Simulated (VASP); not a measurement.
# LuZn (Pm-3m) in VASP: notebook

The runs below take LuZn through single point, relaxation of cell and atoms, with LDA.

All numbers are computed with VASP 6.6.1; they aren't measurements. Logs are shortened: lines on timing, memory, paths and dates and some standing lists are left out, and cuts for length are marked.

## Step 1: The cell of the first run

Symmetry: Pm-3m, No. 221, cubic system. Conventional cell: a = 3.381 Å, b = 3.381 Å, c = 3.381 Å, α = 90.00°, β = 90.00°, γ = 90.00°. Lu (site symmetry m-3m) has 8 Zn at 2.93 Å and 6 Lu at 3.38 Å within 3.9 Å. Zn (site symmetry m-3m) has 8 Lu at 2.93 Å and 6 Zn at 3.38 Å within 3.9 Å.

## Step 2: Single point, LDA

Input file INCAR:

```
SYSTEM = LuZn
  PREC = Accurate
  ENCUT = 520
  EDIFF = 1E-6
  ISMEAR = 1
  SIGMA = 0.05
  LREAL = .FALSE.
  LASPH = .TRUE.
  NELM = 80
  ALGO = Normal
  ISIF = 2
  LWAVE = .FALSE.
  LCHARG = .FALSE.
  GGA = CA
  NBANDS = 26
```

Input file KPOINTS:

```
Automatic mesh
0
G
  13 13 13
  0 0 0
```

Input file POSCAR:

```
LuZn
1.0
    3.3813060021      0.0000000000      0.0000000000
    0.0000000000      3.3813060021      0.0000000000
    0.0000000000      0.0000000000      3.3813060021
Lu Zn
1 1
Direct
    0.0000000000      0.0000000000      0.0000000000
    0.5000000000      0.5000000000      0.5000000000
```

Potentials or basis: VASP PAW PBE potentials, release 64 (Lu, Zn).

Started as:

```sh
$ cat potpaw_PBE.64/Lu/POTCAR potpaw_PBE.64/Zn/POTCAR > POTCAR
$ mpirun -np 1 vasp_std > vasp.out
```

OUTCAR:

```text
SYSTEM = LuZn
   PREC = Accurate
   ENCUT = 520
   EDIFF = 1E-6
   ISMEAR = 1
   LREAL = .FALSE.
   LASPH = .TRUE.
   NELM = 80
   ISIF = 2
   GGA = CA

 ion  position               nearest neighbor table
   1  0.000  0.000  0.000-   2 2.93   2 2.93   2 2.93   2 2.93   2 2.93   2 2.93   2 2.93   2 2.93

   2  0.500  0.500  0.500-   1 2.93   1 2.93   1 2.93   1 2.93   1 2.93   1 2.93   1 2.93   1 2.93

  LATTYP: Found a simple cubic cell.
 ALAT       =     3.3813060021

  Lattice vectors:

 A1 = (   3.3813060021,   0.0000000000,   0.0000000000)
 A2 = (   0.0000000000,   3.3813060021,   0.0000000000)
 A3 = (   0.0000000000,   0.0000000000,   3.3813060021)

Analysis of symmetry for initial positions (statically):
=====================================================================
 Subroutine PRICEL returns:
 Original cell was already a primitive cell.

 Routine SETGRP: Setting up the symmetry group for a
 simple cubic supercell.

 Subroutine GETGRP returns: Found 48 space group operations
 (whereof 48 operations were pure point group operations)
 out of a pool of 48 trial point group operations.

The static configuration has the point symmetry O_h .

Analysis of symmetry for dynamics (positions and initial velocities):
=====================================================================
 Subroutine PRICEL returns:
 Original cell was already a primitive cell.

 Routine SETGRP: Setting up the symmetry group for a
 simple cubic supercell.

 Subroutine GETGRP returns: Found 48 space group operations
 (whereof 48 operations were pure point group operations)
 out of a pool of 48 trial point group operations.

The dynamic configuration has the point symmetry O_h .

 Subroutine INISYM returns: Found 48 space group operations
 (whereof 48 operations are pure point group operations),
 and found     1 'primitive' translations

----------------------------------------------------------------------------------------

                                     Primitive cell

  volume of cell :      38.6593

  direct lattice vectors                    reciprocal lattice vectors
     3.381306002  0.000000000  0.000000000     0.295743715  0.000000000  0.000000000
     0.000000000  3.381306002  0.000000000     0.000000000  0.295743715  0.000000000
     0.000000000  0.000000000  3.381306002     0.000000000  0.000000000  0.295743715

  length of vectors
     3.381306002  3.381306002  3.381306002     0.295743715  0.295743715  0.295743715

  position of ions in fractional coordinates (direct lattice)
     0.000000000  0.000000000  0.000000000
     0.500000000  0.500000000  0.500000000

  ion indices of the primitive-cell ions
   primitive index   ion index
                 1           1
                 2           2

----------------------------------------------------------------------------------------

 KPOINTS: Automatic mesh

Automatic generation of k-mesh.
 Grid dimensions read from file:
 generate k-points for:   13   13   13

 Generating k-lattice:

  Cartesian coordinates                     Fractional coordinates (reciprocal lattice)
     0.022749517  0.000000000  0.000000000     0.076923077  0.000000000  0.000000000
     0.000000000  0.022749517  0.000000000     0.000000000  0.076923077  0.000000000
     0.000000000  0.000000000  0.022749517     0.000000000  0.000000000  0.076923077

  Length of vectors
     0.022749517  0.022749517  0.022749517

  Shift w.r.t. Gamma in fractional coordinates (k-lattice)
     0.000000000  0.000000000  0.000000000

 Subroutine IBZKPT returns following result:
 ===========================================

 Found     84 irreducible k-points:

 Following reciprocal coordinates:
            Coordinates               Weight
  0.000000  0.000000  0.000000      1.000000
  0.076923  0.000000  0.000000      6.000000
  0.153846  0.000000  0.000000      6.000000
  0.230769  0.000000  0.000000      6.000000
  0.307692  0.000000  0.000000      6.000000
  0.384615  0.000000  0.000000      6.000000
[... 16 lines left out ...]
  0.307692  0.307692  0.000000     12.000000
  0.384615  0.307692  0.000000     24.000000
 [... further k-points ...]
   k-points           NKPTS =     84   k-points in BZ     NKDIM =     84   number of bands    NBANDS=     26
   number of dos      NEDOS =    301   number of ions     NIONS =      2
   total plane-waves  NPLWV =  21952
   dimension x,y,z NGX =    28 NGY =   28 NGZ =   28
   dimension x,y,z NGXF=    56 NGYF=   56 NGZF=   56
   ions per type =               1   1
   NGX,Y,Z   is equivalent  to a cutoff of  13.77, 13.77, 13.77 a.u.
   NGXF,Y,Z  is equivalent  to a cutoff of  27.53, 27.53, 27.53 a.u.
 SYSTEM =  LuZn
   PREC   = accura    normal or accurate (medium, high low for compatibility)
   ISTART =      0    job   : 0-new  1-cont  2-samecut
   ICHARG =      2    charge: 1-file 2-atom 10-const
   ISPIN  =      1    spin polarized calculation?
   LNONCOLLINEAR =      F non collinear calculations
   LSORBIT =      F    spin-orbit coupling
   LASPH  =      T    aspherical Exc in radial PAW
   ENCUT  =  520.0 eV  38.22 Ry    6.18 a.u.   6.29  6.29  6.29*2*pi/ulx,y,z
   NELM   =     80;   NELMIN=  2; NELMDL= -5     # of ELM steps
   EDIFF  = 0.1E-05   stopping-criterion for ELM
   LREAL  =      F    real-space projection
   EDIFFG = 0.1E-04   stopping-criterion for IOM
   NSW    =      0    number of steps for IOM
   IBRION =     -1    ionic relax: 0-MD 1-quasi-New 2-CG
   NFREE  =      0    steps in history (QN), initial steepest desc. (CG)
   ISIF   =      2    stress and relaxation
   ISYM   =      2    0-nonsym 1-usesym 2-fastsym
   POTIM  = 0.5000    time-step for ionic-motion
   TEBEG  =    0.0;   TEEND  =   0.0 temperature during run
   PSTRESS=    0.0 pullay stress
   NELECT =      37.0000    total number of electrons
   NUPDOWN=      -1.0000    fix difference up-down
   EMIN   =  10.00;   EMAX   =-10.00  energy-range for DOS
   EFERMI =   0.00;   METHOD = LEGACY
   ISMEAR =     1;   SIGMA  =   0.05  broadening in eV -4-tet -1-fermi 0-gaus
   EFERMI_NEDOS =   21; number of points for ismear=-14 and -15
   IALGO  =     38    algorithm
   IMIX   =      4    mixing-type and parameters
     AMIX     =   0.40;   BMIX     =  1.00
     AMIX_MAG =   1.60;   BMIX_MAG =  1.00
  volume/ion in A,a.u.               =      19.33       130.44
  Fermi-wavevector in a.u.,A,eV,Ry     =   1.613334  3.048759 35.413874  2.602846
  Thomas-Fermi vector in A             =   2.708420
   LORBIT       =      0    0 simple, 1 ext, 2 COOP (PROOUT), +10 PAW based schemes
   GGA     = CA    functional components
   LHFCALC =     F    Hartree Fock is set to
   AEXX    =    0.0000 exact exchange contribution
   IVDW    =     0    specifies the selected vdW correction
   LEPSILON=     F    determine dielectric tensor
   LRPA    =     F    only Hartree local field effects (RPA)
 non-spin polarized calculation
 Methfessel and Paxton  Order N= 1 SIGMA  =   0.05
  energy-cutoff  :      520.00
  volume of cell :       38.66
 maximum number of plane-waves:      1058
 NGX is ok and might be reduce to    28
   NGX = 13   NGY = 13   NGZ = 13

 number of electron      37.0000011 magnetization

 Free energy of the ion-electron system (eV)
  ---------------------------------------------------
  ext. energy  EPLUGINS =         0.00000000
  ---------------------------------------------------
  free energy    TOTEN  =        -7.76816047 eV

  energy without entropy =       -7.76822967  energy(sigma->0) =       -7.76818354

 E-fermi :   2.7708     XC(G=0): -12.0312

 val. band max:        2.7683012801   @ k =   0.0000   0.0000   0.0000
 cond. band min:       2.7807199463   @ k =   0.0769   0.0769   0.0769
 fundamental gap:      0.0124186662
 Fermi energy:         2.7707974088

 k-point     1 :       0.0000    0.0000    0.0000
  band No.  band energies     occupation
      1     -53.0976      2.00000
      2     -23.8377      2.00000
      3     -23.8377      2.00000
      4     -23.8377      2.00000
      5      -5.5106      2.00000
      6      -4.7082      2.00000
[... 18 lines left out ...]
     25       8.0787      0.00000
     26      12.4401      0.00000

 k-point     2 :       0.0769    0.0000    0.0000
  band No.  band energies     occupation
      1     -53.0968      2.00000
      2     -23.8594      2.00000
      3     -23.8360      2.00000
      4     -23.8360      2.00000
      5      -5.4064      2.00000
      6      -4.7033      2.00000
[... 18 lines left out ...]
     25       9.0413      0.00000
     26      12.8833      0.00000

 k-point     3 :       0.1538    0.0000    0.0000
  band No.  band energies     occupation
      1     -53.0945      2.00000
      2     -23.9189      2.00000
      3     -23.8310      2.00000
      4     -23.8310      2.00000
      5      -5.1025      2.00000
      6      -4.6898      2.00000
[... 18 lines left out ...]
     25      10.0500      0.00000
     26      13.6731      0.00000

 k-point     4 :       0.2308    0.0000    0.0000
  band No.  band energies     occupation
      1     -53.0913      2.00000
      2     -24.0016      2.00000
      3     -23.8241      2.00000
      4     -23.8241      2.00000
      5      -4.6835      2.00000
      6      -4.6707      2.00000
[... 18 lines left out ...]
     25      11.0815      0.00000
     26      13.5890      0.00000

 k-point     5 :       0.3077    0.0000    0.0000
  band No.  band energies     occupation
      1     -53.0879      2.00000
      2     -24.0878      2.00000
      3     -23.8167      2.00000
      4     -23.8167      2.00000
      5      -4.6504      2.00000
      6      -4.5594      2.00000
[... 18 lines left out ...]
     25      12.1396      0.00000
     26      12.6842      0.00000

 k-point     6 :       0.3846    0.0000    0.0000
  band No.  band energies     occupation
      1     -53.0851      2.00000
      2     -24.1581      2.00000
      3     -23.8105      2.00000
      4     -23.8105      2.00000
      5      -4.6336      2.00000
      6      -4.5060      2.00000
[... 427 lines left out ...]
 k-point    21 :       0.3846    0.2308    0.0000
  band No.  band energies     occupation
      1     -53.0790      2.00000
      2     -24.1352      2.00000
      3     -23.9644      2.00000
      4     -23.7960      2.00000
      5      -4.6272      2.00000
      6      -4.6016      2.00000
[... 18 lines left out ...]
     25      12.7436      0.00000
     26      13.3420      0.00000

 k-point    22 :       0.4615    0.2308    0.0000
  band No.  band energies     occupation
      1     -53.0774      2.00000
      2     -24.1733      2.00000
      3     -23.9598      2.00000
      4     -23.7924      2.00000
      5      -4.6262      2.00000
      6      -4.6054      2.00000
[... 18 lines left out ...]
     25      12.1000      0.00000
     26      13.3747      0.00000

 k-point    23 :       0.3077    0.3077    0.0000
  band No.  band energies     occupation
      1     -53.0784      2.00000
      2     -24.0614      2.00000
      3     -24.0492      2.00000
      4     -23.7946      2.00000
      5      -4.6549      2.00000
      6      -4.6069      2.00000
[... 18 lines left out ...]
     25      12.8425      0.00000
     26      13.0142      0.00000

 k-point    24 :       0.3846    0.3077    0.0000
  band No.  band energies     occupation
      1     -53.0756      2.00000
      2     -24.1229      2.00000
      3     -24.0456      2.00000
      4     -23.7881      2.00000
      5      -4.6770      2.00000
      6      -4.6130      2.00000
[... 18 lines left out ...]
     25      12.1818      0.00000
     26      12.7224      0.00000

 [... further k-points ...]
[... 5 lines left out ...]
  --------------------------------------------------------------------------------------
  -------------------------------------------------------------------------------------
  Total        0.1199116      0.1199116      0.1199116     -0.0000000      0.0000000     -0.0000000
  in kB        4.9695665      4.9695665      4.9695665     -0.0000000      0.0000000     -0.0000000
  external PRESSURE =       4.9695665 kB  Pullay stress =       0.0000000 kB

 VOLUME and BASIS-vectors are now :
 -----------------------------------------------------------------------------
  energy-cutoff  :      520.00
  volume of cell :       38.66
      direct lattice vectors                 reciprocal lattice vectors
     3.381306002  0.000000000  0.000000000     0.295743715  0.000000000  0.000000000
     0.000000000  3.381306002  0.000000000     0.000000000  0.295743715  0.000000000
     0.000000000  0.000000000  3.381306002     0.000000000  0.000000000  0.295743715

 POSITION                                       TOTAL-FORCE (eV/Angst)
 -----------------------------------------------------------------------------------
      0.00000      0.00000      0.00000         0.000000      0.000000      0.000000
      1.69065      1.69065      1.69065         0.000000      0.000000      0.000000
 -----------------------------------------------------------------------------------
    total drift:                               -0.000000      0.000000      0.000000

  FREE ENERGIE OF THE ION-ELECTRON SYSTEM (eV)
  ---------------------------------------------------
  free  energy   TOTEN  =        -7.7681604660 eV

  energy  without entropy=       -7.7682296734  energy(sigma->0) =       -7.76818354
```

It took 62 s on 1 thread of Intel Xeon Platinum 8259CL at 2.50GHz (Skylake/Cascade Lake), shared host; peak memory 0.22 GiB.

Results:

```yaml
Free_energy: -7.7682 eV
Pressure: 0.5 GPa
Band_gap_on_the_k_mesh: zero (an odd number of electrons rules out a gap without spin polarisation)
```

Caveat: the PAW data sets were made with another functional, which shifts forces and pressure a little; spin-orbit coupling is left out, which moves the levels of the heavy elements.

## Step 3: Relaxation of cell and atoms, LDA

This run uses another cell than the first one, of 21.27 Å³/atom.

Input file INCAR:

```
PREC = Accurate ; ENCUT = 600
EDIFF = 1E-6 ; ISMEAR = 1
SIGMA = 0.05 ; LREAL = F
LASPH = T ; NELM = 60
ALGO = Normal ; ISIF = 3
LWAVE = F ; LCHARG = F
GGA = CA ; IBRION = 2
NSW = 80 ; EDIFFG = -0.01
```

Input file KPOINTS:

```
Automatic mesh
0
Gamma
  13 13 13
```

Input file POSCAR:

```
LuZn
1.0
    3.4910000000      0.0000000000      0.0000000000
    0.0000000000      3.4910000000      0.0000000000
    0.0000000000      0.0000000000      3.4910000000
Lu Zn
1 1
Direct
    0.0000000000      0.0000000000      0.0000000000
    0.5000000000      0.5000000000      0.5000000000
```

Potentials or basis: VASP PAW PBE potentials, release 64 (Lu, Zn).

Started as:

```sh
$ cat potpaw_PBE.64/Lu/POTCAR potpaw_PBE.64/Zn/POTCAR > POTCAR
$ mpirun -np 1 vasp_std > vasp.out
```

Wall time 3.7 min (1 thread of Intel Xeon Platinum 8259CL at 2.50GHz (Skylake/Cascade Lake), shared host); peak memory 0.24 GiB.

Results (log left out):

| Item | Value |
| --- | --- |
| Free energy | -7.7706 eV |
| Relaxed volume | 19.42 Å³/atom |
| Relaxed cell | a = 3.387 Å, b = 3.387 Å, c = 3.387 Å, α = 90.00°, β = 90.00°, γ = 90.00° |
| Space group after relaxing (to 0.1 Å) | Pm-3m (No. 221) |
| Energy gained by relaxing | 38.5 meV/atom |
| Ionic steps | 4 |
| Pressure after relaxing | 0.0 GPa |
| Band gap on the k mesh | zero (an odd number of electrons rules out a gap without spin polarisation) |

The path:
| step | energy change (eV) | largest force (eV/Å) | pressure (GPa) | volume (Å³) |
| --- | --- | --- | --- | --- |
| 1 | 0.0000 | 0.0000 | -6.32 | 42.55 |
| 2 | -0.0652 | 0.0000 | 3.61 | 37.59 |
| 3 | -0.0769 | 0.0000 | -0.22 | 38.92 |
| 4 | -0.0769 | 0.0000 | 0.03 | 38.84 |

Final structure:
```
CELL_PARAMETERS angstrom
3.38662 0.00000 0.00000
0.00000 3.38662 0.00000
0.00000 0.00000 3.38662
ATOMIC_POSITIONS crystal
Lu 0.00000 0.00000 0.00000
Zn 0.50000 0.50000 0.50000
```

Levels at points of the mesh, in eV from the Fermi level:
```csv
k point,band 16,band 17,band 18,band 19,band 20,band 21
"(0.00, 0.00, 0.00)",-4.99,-4.96,0.00,0.00,5.26,5.26
```

Caveat: the PAW data sets were made with another functional, which shifts forces and pressure a little; spin-orbit coupling is left out, which moves the levels of the heavy elements.
